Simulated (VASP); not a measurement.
# Zone-centre spectra of SnS2 (Berndtite-2T), part 3 of 5

Wanted: which zone-centre modes of SnS2 (Berndtite-2T) show in Raman and infrared light. The cell is of the CdI2 type, one of the forms listed for this formula. The start is a cell from a database of measured crystal structures.

VASP 6.6.1, plane waves and PAW; the level of theory is named at each step.

So far. Step 2 (Relaxation): At LDA, with these data sets, the largest force is down to 1.3e-4 eV/Å, and the volume now lies -3.0 % from that of the session's start. Step 3 (Relaxation): The forces stay under 1e-4 eV/Å, and the volume now lies -3.0 % from that of the session's start. The relaxed cell has a = 3.636, c = 5.701 Å (conventional setting).

The database entry behind the starting cell differs from later determinations by our own check (c about 0.5 % short), so it need not match the best structure at ambient conditions.

**4. Modes at the zone centre (continued)**

Level of this step: LDA; plane waves and PAW (Sn_d, S) (VASP).

Parts of OUTCAR (step 4):

```text
  LATTYP: Found a hexagonal cell.
 ALAT       =     3.6355420478
 C/A-ratio  =     1.5681259515

The static configuration has the point symmetry D_3d.

 Found    168 irreducible k-points:

   k-points           NKPTS =    168   k-points in BZ     NKDIM =    168   number of bands    NBANDS=     19

   ENCUT  =  400.0 eV  29.40 Ry    5.42 a.u.   5.93  5.93  9.30*2*pi/ulx,y,z

   NELECT =      26.0000    total number of electrons

  Total       -0.0053495     -0.0053495      0.0037615      0.0000000      0.0000000      0.0000000
  in kB       -0.1313418     -0.1313418      0.0923534      0.0000000      0.0000000      0.0000000
  external PRESSURE =      -0.0567767 kB  Pullay stress =       0.0000000 kB

 POSITION                                       TOTAL-FORCE (eV/Angst)
 -----------------------------------------------------------------------------------
      0.00000      0.00000      0.00000         0.000000      0.000000      0.000000
      1.81777      1.04949      4.23277         0.000000     -0.000000     -0.001735
     -0.00000      2.09898      1.46822        -0.000000      0.000000      0.001735
 -----------------------------------------------------------------------------------
    total drift:                               -0.000000      0.000000      0.000000

 MACROSCOPIC STATIC DIELECTRIC TENSOR (including local field effects in DFT)
 ------------------------------------------------------
           9.287061     0.000000     0.000000
           0.000000     9.287061     0.000000
           0.000000     0.000000     7.813554
 ------------------------------------------------------

 PIEZOELECTRIC TENSOR (including local field effects)  for field in x, y, z        (C/m^2)
          XX          YY          ZZ          XY          YZ          ZX
  --------------------------------------------------------------------------------
  x     0.00000     0.00000     0.00000     0.00000     0.00000     0.00000
  y     0.00000     0.00000     0.00000     0.00000     0.00000     0.00000
  z     0.00000     0.00000     0.00000     0.00000     0.00000     0.00000

 BORN EFFECTIVE CHARGES (including local field effects) (in |e|, cummulative output)
 ---------------------------------------------------------------------------------
 ion    1
    1     4.92234     0.00000     0.00000
    2     0.00000     4.92234     0.00000
    3     0.00000     0.00000     2.11962
 ion    2
    1    -2.46117     0.00000     0.00000
    2     0.00000    -2.46117     0.00000
    3    -0.00000     0.00000    -1.05981
 ion    3
    1    -2.46117     0.00000     0.00000
    2     0.00000    -2.46117     0.00000
    3    -0.00000     0.00000    -1.05981

 Eigenvectors and eigenvalues of the dynamical matrix
 ----------------------------------------------------

   1 f  =   10.090371 THz    63.399672 2PiTHz  336.578555 cm-1    41.730404 meV
             X         Y         Z           dx          dy          dz
      0.000000  0.000000  0.000000    -0.000000   -0.000000   -0.592358
      1.817771  1.049491  4.232768    -0.000000   -0.000000    0.569698
     -0.000000  2.098981  1.468219     0.000000    0.000000    0.569698

   2 f  =    9.225436 THz    57.965121 2PiTHz  307.727408 cm-1    38.153319 meV
             X         Y         Z           dx          dy          dz
      0.000000  0.000000  0.000000    -0.000000   -0.000000    0.000000
      1.817771  1.049491  4.232768    -0.000000   -0.000000    0.707107
     -0.000000  2.098981  1.468219     0.000000    0.000000   -0.707107

   3 f  =    6.372733 THz    40.041065 2PiTHz  212.571505 cm-1    26.355496 meV
             X         Y         Z           dx          dy          dz
      0.000000  0.000000  0.000000    -0.000000    0.000000   -0.000000
      1.817771  1.049491  4.232768     0.000000   -0.707107   -0.000000
     -0.000000  2.098981  1.468219    -0.000000    0.707107   -0.000000

   4 f  =    6.372733 THz    40.041065 2PiTHz  212.571505 cm-1    26.355496 meV
             X         Y         Z           dx          dy          dz
      0.000000  0.000000  0.000000     0.000000   -0.000000    0.000000
      1.817771  1.049491  4.232768    -0.707107   -0.000000   -0.000000
     -0.000000  2.098981  1.468219     0.707107    0.000000    0.000000

   5 f  =    6.155027 THz    38.673175 2PiTHz  205.309602 cm-1    25.455135 meV
             X         Y         Z           dx          dy          dz
      0.000000  0.000000  0.000000    -0.000000   -0.589940   -0.000000
      1.817771  1.049491  4.232768     0.000000    0.570951   -0.000000
     -0.000000  2.098981  1.468219     0.000000    0.570951   -0.000000

   6 f  =    6.155027 THz    38.673175 2PiTHz  205.309602 cm-1    25.455135 meV
             X         Y         Z           dx          dy          dz
      0.000000  0.000000  0.000000    -0.589940    0.000000    0.000000
      1.817771  1.049491  4.232768     0.570951   -0.000000   -0.000000
     -0.000000  2.098981  1.468219     0.570951   -0.000000    0.000000

   7 f/i=    0.001446 THz     0.009088 2PiTHz    0.048246 cm-1     0.005982 meV
             X         Y         Z           dx          dy          dz
      0.000000  0.000000  0.000000     0.000000   -0.000000    0.805675
      1.817771  1.049491  4.232768     0.000000   -0.000000    0.418860
     -0.000000  2.098981  1.468219     0.000000   -0.000000    0.418860

   8 f/i=    0.017567 THz     0.110379 2PiTHz    0.585986 cm-1     0.072653 meV
             X         Y         Z           dx          dy          dz
      0.000000  0.000000  0.000000     0.807334   -0.013488   -0.000000
      1.817771  1.049491  4.232768     0.417092   -0.006968   -0.000000
     -0.000000  2.098981  1.468219     0.417092   -0.006968   -0.000000

   9 f/i=    0.017567 THz     0.110379 2PiTHz    0.585986 cm-1     0.072653 meV
             X         Y         Z           dx          dy          dz
      0.000000  0.000000  0.000000    -0.013488   -0.807334   -0.000000
      1.817771  1.049491  4.232768    -0.006968   -0.417092   -0.000000
     -0.000000  2.098981  1.468219    -0.006968   -0.417092   -0.000000

 MACROSCOPIC STATIC DIELECTRIC TENSOR IONIC CONTRIBUTION
 ------------------------------------------------------
          10.449275    -0.000000     0.000000
          -0.000000    10.449275    -0.000000
           0.000000    -0.000000     0.718093
 ------------------------------------------------------

 ELASTIC MODULI CONTR FROM IONIC RELAXATION (kBar)
 Direction    XX          YY          ZZ          XY          YZ          ZX
 --------------------------------------------------------------------------------
 XX        -195.3733   -184.9611   -434.4344      0.0000     36.7615     -0.0000
 YY        -184.9611   -195.3733   -434.4344     -0.0000    -36.7615      0.0000
 ZZ        -434.4344   -434.4344   -992.4598     -0.0000      0.0000      0.0000
 XY           0.0000     -0.0000     -0.0000     -5.2061     -0.0000     45.8462
 YZ          36.7615    -36.7615      0.0000     -0.0000   -259.5820      0.0000
 ZX          -0.0000      0.0000      0.0000     45.8462      0.0000   -403.7341
 --------------------------------------------------------------------------------

 PIEZOELECTRIC TENSOR IONIC CONTR  for field in x, y, z        (C/m^2)
          XX          YY          ZZ          XY          YZ          ZX
  --------------------------------------------------------------------------------
  x     0.00000    -0.00000     0.00000    -0.00000    -0.00000     0.00000
  y    -0.00000     0.00000    -0.00000    -0.00000     0.00000     0.00000
  z    -0.00000    -0.00000    -0.00000    -0.00000    -0.00000     0.00000

[... 3 parts as in an earlier step ...]

[... 3 further parts left out ...]
```

CONTCAR:

```
SnS2
   1.00000000000000
     3.6355420478000000    0.0000000000000000    0.0000000000000000
    -1.8177710239000000    3.1484717700000000    0.0000000000000000
     0.0000000000000000    0.0000000000000000    5.7009878329000001
  Sn              S
     1     2
Direct
     0.0000000000000000    0.0000000000000000    0.0000000000000000
     0.6666666667000030    0.3333333332999970    0.7424622842000019
     0.3333333332999970    0.6666666667000030    0.2575377157999981
```

The gap is read on the k-mesh alone, so it is an upper bound where the band edges lie off the mesh. Energies printed during the response cycles are not total energies of the cell.

This step gave:

| Quantity | Value |
| --- | --- |
| pressure of the cell | -0.005678 GPa |
| largest force of the cell | 0.001735 eV/Å |
| Fermi energy | 5.251 eV |
| gap on the k-mesh | 1.082 eV |
| least direct gap on the k-mesh | 1.602 eV |

Electronic dielectric tensor with local fields:

```
9.29 0.00 0.00
0.00 9.29 0.00
0.00 0.00 7.81
```

Ionic part of the static dielectric tensor:

```
10.45  0.00  0.00
 0.00 10.45  0.00
 0.00  0.00  0.72
```

Born effective charge (e), principal values of the symmetric part by kind of site:

```
atom  atoms with these values    low  middle   high   mean
 Sn1                        1   2.12    4.92   4.92   3.99
  S2                        2  -2.46   -2.46  -1.06  -1.99
```

In full for Sn1:

```
4.92 0.00 0.00
0.00 4.92 0.00
0.00 0.00 2.12
```

Lines of the infrared spectrum (strongest = 100):

```
position (cm⁻¹)  lines merged  squared mode dipole, relative
            205             2                            100
            213             2                            0.0
            308             1                            0.0
            337             1                            9.3
```

Transverse limit, no LO-TO splitting. Modes at Γ, with each element's share of the kinetic energy:

```
mode  frequency (cm⁻¹)  symmetry      IR  Sn %  S %
   1              -0.6  acoustic  4.6e-6    65   35
   2              -0.6  acoustic  4.6e-6    65   35
   3               0.0  acoustic  3.8e-9    65   35
   4             205.3        Eu    0.58    35   65
   5             205.3        Eu    0.58    35   65
   6             212.6        Eg       0     0  100
   7             212.6        Eg       0     0  100
   8             307.7       A1g       0     0  100
   9             336.6       A2u    0.11    35   65
```

Displacements in mode 5 (205.3 cm⁻¹), the largest set to 1:
```
Sn1  0.00 -0.54  0.00
S2   0.00  1.00  0.00
S3   0.00  1.00  0.00
```

Displacements in mode 7 (212.6 cm⁻¹), the largest set to 1:
```
Sn1  0.00  0.00  0.00
S2   0.00 -1.00  0.00
S3   0.00  1.00  0.00
```

The mean electronic (clamped-ion) dielectric constant is 8.80. The three acoustic modes come out within 0.59 cm⁻¹ of zero.

Measured cost of this study's runs, whether or not they are used above (VASP, LDA, SnS2, 3 atoms, cutoff 400 eV), all on 2 MPI ranks of Intel Xeon Platinum 8488C (Sapphire Rapids), shared host:

| run | k-mesh | runs | wall time |
| --- | --- | --- | --- |
| cell relaxation | 8×8×5 | 2 | 8.2 to 72 s each |
| DFPT phonons and dielectric response | 14×14×8 | 1 | 14 min |
| dielectric response | 14×14×8 | 4 | 8 to 15 min each |

(Continued in part 4 of 5.)

[Lines on the potential files, build, host, timing and source positions are cut from VASP's logs without a mark.]

[Logs are printed without paths, hosts, clocks, repeated set-up lines and the standing remarks that a program may print on its own settings, such as how far it seeks lower states.]

[Hosts, paths, dates, database ids (printed as entryN), source tags and the programs' standing remarks are cut or masked in the printed files.]
